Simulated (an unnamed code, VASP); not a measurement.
# KAsF6 (R-3): VASP beside the unnamed code

Aim: how closely do two programs agree when they are given the same cell, functional and k mesh? The cell is taken from a series of runs on this material, whose earlier steps may have relaxed, scaled, displaced or heated it; both programs get it as it stands.

Calculated with the unnamed code; plane waves, with VASP 6.6.1 beside it; HSE06.

**1. The starting structure**

It takes space group R-3 (No. 148, trigonal). Conventional cell: a = 7.447 Å, b = 7.447 Å, c = 7.236 Å, α = 90.00°, β = 90.00°, γ = 120.00°. Nearest to K lie 12 F at 2.91 to 2.95 Å. Nearest to As lie 6 F at 1.75 Å. Nearest to F lie 1 As at 1.75 Å and 2 K at 2.91 to 2.95 Å. Farther neighbours and most contacts between anions are not listed.

As a file:

```cif
data_structure
_symmetry_space_group_name_H-M 'R-3:H'
_symmetry_Int_Tables_number 148
_cell_length_a 7.4474
_cell_length_b 7.4474
_cell_length_c 7.2358
_cell_angle_alpha 90.000
_cell_angle_beta 90.000
_cell_angle_gamma 120.000
_cell_volume 347.56
loop_
_atom_site_label
_atom_site_type_symbol
_atom_site_symmetry_multiplicity
_atom_site_Wyckoff_symbol
_atom_site_fract_x
_atom_site_fract_y
_atom_site_fract_z
_atom_site_occupancy
K1 K 3 b 0.00000 0.00000 0.50000 1
As1 As 3 a 0.00000 0.00000 0.00000 1
F1 F 18 f 0.80326 0.25219 0.47524 1
```

**2. The unnamed code: single point, HSE06**

The unnamed code runs on its PAW soft_1 files.

A single point takes one fixed geometry, so differences don't come from the geometry; what else differs is listed under the comparison.

input.yaml

```yaml
crystal:
  lattice:
    - [3.7236804028, 2.1498678829, 2.41194317]
    - [-3.7236804028, 2.1498678829, 2.41194317]
    - [0.0, -4.2997357659, 2.41194317]
  atoms:
    - { symbol: K, position: [0.5, 0.5, 0.5] }
    - { symbol: As, position: [1.0, 0.0, 0.0] }
    - { symbol: F, position: [0.2785021344, 0.9241615602, 0.2230534288] }
    - { symbol: F, position: [0.2230534288, 0.2785021344, 0.9241615602] }
    - { symbol: F, position: [0.0758384398, 0.7769465712, 0.7214978656] }
    - { symbol: F, position: [0.7769465712, 0.7214978656, 0.0758384398] }
    - { symbol: F, position: [0.7214978656, 0.0758384398, 0.7769465712] }
    - { symbol: F, position: [0.9241615602, 0.2230534288, 0.2785021344] }
basis:
  ecutwfc: 420
  xc_grid: 2
hamiltonian:
  xc: hse06
  pseudopotentials: { kind: paw, paw: { folder: soft_1 } }
kpoints:
  mp_grid: { grid: [4, 4, 4] }
scf:
  occupations: { method: fermi_dirac, width: 0.01 }
  max_iter: 150
output:
  forces: true
  stress: true
checkpoint:
  write: "../hse06.run"
  compress: false
  write_wavefunctions: false
  write_every: 100000
```

Started as:

```bash
> dft run input.yaml --threads 4 --pin off --max-ram 15073MiB --backend cpu --events-out ev --progress --plain --runs-dir out
```

Numbers of over 12 decimals in the logs are rounded to 6 here.

The log of the run:

```text
Warning: output.stress: scf.convergence.dr2_threshold = 1e-7 eV (the SCF's general default) is looser than the 8e-10 eV advised for a printed stress (1e-10 eV for each atom of the cell: 8). What an SCF threshold leaves in a stress goes as its square root, and in the free energy as the threshold itself, and one threshold admits the most on a small cell: [figures from the program's tests cut] Set scf.convergence.dr2_threshold to 8e-10 eV or tighter. The threshold is an SCF's pass mark: one that does not reach it within its budget of iterations ends unconverged, or closes short of it on a stop that the run arms, and scf.convergence.dr2_threshold's page says what that costs each kind of run
Warning: output.stress: scf.exx.energy_threshold = 1e-6 eV is looser than the 8e-8 eV advised for a stress under a hybrid functional (1e-8 eV for each atom of the cell: 8). Every SCF of the exchange loop can meet its threshold on dr2 while the loop round them stops early: no threshold on dr2 bounds what that leaves in the stress. Set scf.exx.energy_threshold to 8e-8 eV or tighter. The threshold is the loop's pass mark: a loop that does not reach it within its budget of cycles ends unconverged, and scf.exx.energy_threshold's page has the law
Engine: dft, x86_64-unknown-linux-gnu
Pseudopotentials: kind: paw
Pseudopotential: K, paw, valence charge 9, recommended cutoff 420 eV (normal), soft_1/K.paw
Pseudopotential: As, paw, valence charge 15, recommended cutoff 420 eV (normal), soft_1/As.paw
Pseudopotential: F, paw, valence charge 7, recommended cutoff 420 eV (normal), soft_1/F.paw
Functional definition: HSE06
  parameter a = 0.25
  parameter omega = 0.11/bohr
  exchange = pbe_x - a*pbe_x_sr(omega) + a*exact_x_sr(omega)
  correlation = pbe_c
Crystal: 8 atoms, lattice volume = 115.852 Å³
Basis set: ecut = 420 eV, 2271 PW (Γ), exchange–correlation on 72×72×72 points (8 copies of the dense FFT grid, shifted against one another)
Bands: 41, of which v1, the nominal top of the filled ones, is band 33 counted from 1 (32 counted from 0)
Symmetry: 6 space group operations
Space group: R-3 (ITA 148), of the structure as read, at distance tolerance 4.9e-5 Å
k-points: 14 of 64
Non-local potential: K, projectors of the file, l = 0: 3, l = 1: 2, l = 2: 2
Non-local potential: As, projectors of the file, l = 0: 2, l = 1: 2, l = 2: 3, l = 3: 1
Non-local potential: F, projectors of the file, l = 0: 2, l = 1: 2, l = 2: 1
PAW form: soft (Blöchl's): semilocal exchange-correlation on the pseudo side does not see the compensation charge
PAW frozen core: K, regenerated for the run's functional, and the local potential with it (the file was generated under x = pbe(κ = 0.804, μ = 0.219515), c = pbe(β = 0.066725))
PAW frozen core: As, regenerated for the run's functional, and the local potential with it (the file was generated under x = pbe(κ = 0.804, μ = 0.219515), c = pbe(β = 0.066725))
PAW frozen core: F, regenerated for the run's functional, and the local potential with it (the file was generated under x = pbe(κ = 0.804, μ = 0.219515), c = pbe(β = 0.066725))
PAW one-centre angular grid: K, 110 points (default); XC on 64 Gauss nodes
PAW one-centre angular grid: As, 590 points (default); XC on 64 Gauss nodes
PAW one-centre angular grid: F, 110 points (default); XC on 64 Gauss nodes
Initial density: superposition of atomic densities (chi_scale 0.1, normalization cell, long waves kept (reshape's long-wave potential 0.02 eV rms))
Initial wavefunctions: pseudopotential atomic-orbital guess
Functional: x = pbe(κ = 0.804, μ = 0.219515), c = pbe(β = 0.066725), warm-up for x = pbe(κ = 0.804, μ = 0.219515) + 0.25 (exact − pbe) at short range (hse, ω = 0.207870 Å⁻¹), c = pbe(β = 0.066725); HSE06 as pw.x's `hse` composes it (authors' and Libxc's form: `xc: wpbeh`)
SCF iter   1: F=—  HF=-11250.045082 eV  |F-HF|=—  |Δ(HF+E_count)|=         —  Δρ=8.91e-2  dr2=6.79e0  ethr=1.00e-1  ⟨swp⟩=7.2  Hψ=1982  notcnv=0
preconditioner: auto → none  [insulator: Δε(μ)=4.649 eV  Ē_g=16.148 eV  σ=0.010 eV  W_gap=1.00  n_scr=24 (ndim 8)  ℏωp=25.4 eV  f_vac=0.113  D(μ)=0.00/eV (n_scr^D=0)]
SCF iter   2: F=—  HF=-11247.035926 eV  |F-HF|=—  |Δ(HF+E_count)|=    3.01e0  Δρ=3.78e-2  dr2=8.11e-1  ethr=1.03e-2  ⟨swp⟩=5.8  Hψ=1643  notcnv=0  defer=14
SCF iter   3: F=—  HF=-11246.830786 eV  |F-HF|=—  |Δ(HF+E_count)|=   2.05e-1  Δρ=1.67e-2  dr2=1.36e-1  ethr=1.23e-3  ⟨swp⟩=6.2  Hψ=1730  notcnv=0  defer=7
iter 4 solved again at ethr=2.03e-5 eV; its pass at ethr=2.06e-4 eV (dr2=1.34e-2 eV) is discarded
SCF iter   4: F=—  HF=-11246.806905 eV  |F-HF|=—  |Δ(HF+E_count)|=   2.39e-2  Δρ=4.50e-3  dr2=1.36e-2  ethr=2.03e-5  ⟨swp⟩=2.6  Hψ=2809  notcnv=0  defer=1
SCF iter   5: F=-11246.806820 eV  HF=-11246.806837 eV  |F-HF|=1.70e-5  |Δ(HF+E_count)|=   6.76e-5  Δρ=9.45e-4  dr2=5.14e-4  ethr=2.03e-5  ⟨swp⟩=6.1  Hψ=1601  notcnv=0  defer=14
SCF 1 stopped early in 5 iterations: F = -11246.806820 eV  dr2 = 5.14e-4
  greatest PAW one-centre occupation: 1.000 electrons in one spin orbital (limit 2), on the As atom at site 1 (counted from 0), in its partial waves of l = 2
Initial density: handed on by an earlier stage of this run
Initial wavefunctions: those handed on with the density
[...]
SCF 2 stopped early in 5 iterations: F = -11247.759646 eV  dr2 = 3.05e-6
  Residual-converged pass: ⟨swp⟩=3.0  Hψ=1321  notcnv=0  max |occ|·‖R‖ = 6.1e-6 eV (tolerance 6.7e-6 eV)  dr2=3.05e-6  dr2_onsite=3.90e-7  max |Δocc| = 0.0e0
hybrid outer 1: dexx = +2.274e-2 eV, tail = 2.61e-4 eV
Exchange kernel: α = 0.2500, screened, ω = 0.2079 Å⁻¹, Wigner–Seitz truncation, v(0) = 1045.0635 eV·Å³, q-mesh 4×4×4, nearest image of the exchange supercell L = 19.72 Å, pair-density grid 24×24×24, without the augmentation charges, whose exchange is taken in its separable form by FFT convolution over the k-point mesh (sized by the pseudopotential files, 36×36×36 at the most), smooth part of the exact exchange by density-matrix convolution
Frozen-core exchange: fock
SCF iter   1: F=—  HF=-11247.760482 eV  |F-HF|=—  |Δ(HF+E_count)|=         —  Δρ=6.60e-5  dr2=2.98e-6  ethr=1.98e-6  ⟨swp⟩=6.1  Hψ=1327  notcnv=0
preconditioner: auto → none  [insulator: Δε(μ)=7.807 eV  Ē_g=21.746 eV  σ=0.010 eV  W_gap=1.00  n_scr=24 (ndim 8)  ℏωp=25.8 eV  f_vac=0.224  D(μ)=0.00/eV (n_scr^D=0)]
SCF iter   2: F=—  HF=-11247.760484 eV  |F-HF|=—  |Δ(HF+E_count)|=   2.01e-6  Δρ=3.26e-5  dr2=7.78e-7  ethr=3.14e-9  ⟨swp⟩=4.0  Hψ=1754  notcnv=0
SCF iter   3: F=—  HF=-11247.760484 eV  |F-HF|=—  |Δ(HF+E_count)|=   5.72e-7  Δρ=1.07e-5  dr2=4.95e-8  ethr=1.08e-9  ⟨swp⟩=4.9  Hψ=1552  notcnv=0  defer=7
SCF iter   4: F=—  HF=-11247.760484 eV  |F-HF|=—  |Δ(HF+E_count)|=   8.35e-9  Δρ=9.30e-6  dr2=6.23e-8  ethr=6.57e-11  ⟨swp⟩=4.6  Hψ=1473  notcnv=0  defer=3
SCF iter   5: F=—  HF=-11247.760484 eV  |F-HF|=—  |Δ(HF+E_count)|=   1.95e-8  Δρ=2.41e-6  dr2=7.21e-9  ethr=6.57e-11  ⟨swp⟩=3.1  Hψ=1277  notcnv=0
SCF iter   6: F=—  HF=-11247.760484 eV  |F-HF|=—  |Δ(HF+E_count)|=   3.32e-8  Δρ=4.31e-6  dr2=1.26e-8  ethr=6.04e-12  ⟨swp⟩=5.4  Hψ=1792  notcnv=0  defer=8
SCF iter   7: F=-11247.760484 eV  HF=-11247.760484 eV  |F-HF|=4.47e-10  |Δ(HF+E_count)|=   4.33e-9  Δρ=7.77e-7  dr2=4.74e-10  ethr=6.04e-12  ⟨swp⟩=4.1  Hψ=1458  notcnv=0
SCF 3 converged in 7 iterations: F = -11247.760484 eV  dr2 = 4.74e-10
  Residual-converged pass: ⟨swp⟩=2.4  Hψ=1173  notcnv=0  max |occ|·‖R‖ = 8.9e-7 eV (tolerance 8.9e-7 eV)  dr2=4.65e-10  dr2_onsite=5.12e-11  max |Δocc| = 0.0e0
hybrid outer 2: dexx = +1.136e-6 eV, tail = 4.35e-8 eV, Δε = 5.64e-3 eV (about 1.58e-4 eV left of the loop's levels), ΔF = 9.19e-3 eV/Å (tail 1.31e-3)
Exchange kernel: α = 0.2500, screened, ω = 0.2079 Å⁻¹, Wigner–Seitz truncation, v(0) = 1045.0635 eV·Å³, q-mesh 4×4×4, nearest image of the exchange supercell L = 19.72 Å, pair-density grid 24×24×24, without the augmentation charges, whose exchange is taken in its separable form by FFT convolution over the k-point mesh (sized by the pseudopotential files, 36×36×36 at the most), smooth part of the exact exchange by density-matrix convolution
Frozen-core exchange: fock
SCF iter   1: F=—  HF=-11247.760485 eV  |F-HF|=—  |Δ(HF+E_count)|=         —  Δρ=2.14e-6  dr2=1.38e-9  ethr=3.29e-10  ⟨swp⟩=9.9  Hψ=1540  notcnv=0
preconditioner: auto → none  [insulator: Δε(μ)=7.806 eV  Ē_g=21.745 eV  σ=0.010 eV  W_gap=1.00  n_scr=24 (ndim 8)  ℏωp=25.8 eV  f_vac=0.224  D(μ)=0.00/eV (n_scr^D=0)]
SCF iter   2: F=-11247.760485 eV  HF=-11247.760485 eV  |F-HF|=1.33e-10  |Δ(HF+E_count)|=  1.42e-10  Δρ=6.98e-7  dr2=2.67e-10  ethr=1.99e-12  ⟨swp⟩=4.0  Hψ=1616  notcnv=0
SCF 4 converged in 2 iterations: F = -11247.760485 eV  dr2 = 2.67e-10
  Residual-converged pass: ⟨swp⟩=2.0  Hψ=854  notcnv=0  max |occ|·‖R‖ = 1.4e-6 eV (tolerance 1.4e-6 eV)  dr2=2.70e-10  dr2_onsite=4.73e-11  max |Δocc| = 0.0e0
hybrid outer 3: dexx = +8.106e-10 eV, tail = 6.70e-10 eV, Δε = 5.51e-5 eV (about 9.76e-6 eV left of the loop's levels), ΔF = 3.49e-4 eV/Å (tail 1.97e-4)
hybrid SCF converged: 3 outer / 14 inner (+5 warm-up), last move |dexx| = 8.11e-10 eV, tail = 6.70e-10 eV
Stability not checked: this state was not tested for a lower state beside it, because the functional holds exact exchange (a hybrid, or Hartree-Fock), whose exchange loop this test does not read (fock_operator; see scf.lower_state_search)
Free energy (F): -11247.760485 eV
Frozen-core exchange: fock
Harris-Foulkes:  -11247.760485 eV  (|F-HF|=1.33e-10)
Internal energy: -11247.760485 eV  (E = F + TS)
E sigma→0 (E₀):  -11247.760485 eV
Fermi energy:    2.540765 eV
--- Per-component energies (eV) ---
  E_band       = -918.490059
  E_kinetic    = 1548.379719
  E_local      = -7677.648744  (includes V_loc(G=0)·N_el)
  E_nonlocal   = 137.152757
  E_hartree    = 3330.001220
  E_xc         = -533.529866
  E_vxc        = -659.336403  (∫ρ·V_xc dr)
  E_exx        = -245.399119  (= α·E_x^exact, valence–valence)
  E_paw        = -3919.318507  (= ΣΔE_a)
  E_vpaw       = -436.245333  (= ΣTr[D̂ρ^β])
  E_aug_tail   = 0.004115  (compensation charges beyond the density's cutoff)
  E_ewald      = -3886.319509
  E_core_change = -1.082551  (= ΣΔE_core)
  E_smearing   = -0.000000  (= −TS)
  E_closure    = 0.000000  (closes the sum)
  Σ components = -11247.760485   (vs F -11247.760485, Δ=0.00e0)
--- Forces (eV/Å), atoms counted from 1 ---
  atom   1  K      0.00000000    -0.00000000    -0.00000000
  atom   2  As     0.00000000    -0.00000000    -0.00000000
  atom   3  F     -0.44057243     0.17454262    -0.34974077
  atom   4  F      0.06912788    -0.46881823    -0.34974077
  atom   5  F     -0.37144456    -0.29427561     0.34974077
  atom   6  F     -0.06912788     0.46881823     0.34974077
  atom   7  F      0.44057243    -0.17454262     0.34974077
  atom   8  F      0.37144456     0.29427561    -0.34974077
  max |Σ_I F_I| component: 0.00e0 eV/Å
--- Stress (GPa, compression-positive) ---
       -2.117810       0.000000      -0.000000
       -0.000000      -2.117810      -0.000000
       -0.000000      -0.000000      -2.080572
  P = ⅓ Tr σ = -2.1054 GPa (-21.054 kbar)
--- Band table (eV; the first three rows and the last of 14) ---
  k-point 0: bands = [... 29 lower, -1.9581, -1.7994, -1.7994, -1.3625, 6.4439]
  k-point 1: bands = [... 29 lower, -1.9654, -1.7812, -1.6922, -1.4267, 6.8579]
  k-point 2: bands = [... 29 lower, -1.9730, -1.7773, -1.6113, -1.4987, 7.3206]
  k-point 13: bands = [... 29 lower, -1.9688, -1.8303, -1.5986, -1.5986, 7.4650]
  guard bands above this table: 7 of the run's 41 bands. The solve was not asked for them (output.publish_guard_bands: true or output.eigenvalues: true publishes all)
```

It took 24 s on 4 threads of Intel Xeon 6975P-C (Granite Rapids), shared host; peak memory 2.2 GiB.

In the SCF lines HF is the Harris–Foulkes energy and dr2 the Hartree energy of the density residual, in eV; the loop may stop once dr2 is under the threshold and the program's other checks hold. Hψ counts applications of the Hamiltonian.

The run ends at a pressure of -2.11 GPa, with forces up to 0.59 eV/Å.

[end of part 1 of 2]

[Lines on the potential files, build, host, timing and source positions are cut from VASP's logs without a mark.]

[Logs are printed without paths, hosts, clocks, repeated set-up lines and the standing remarks that a program may print on its own settings, such as how far it seeks lower states.]

[Hosts, paths, dates, database ids (printed as entryN), source tags and the programs' standing remarks are cut or masked in the printed files.]

[VASP runs that did not converge can be left out without a line of their own.]
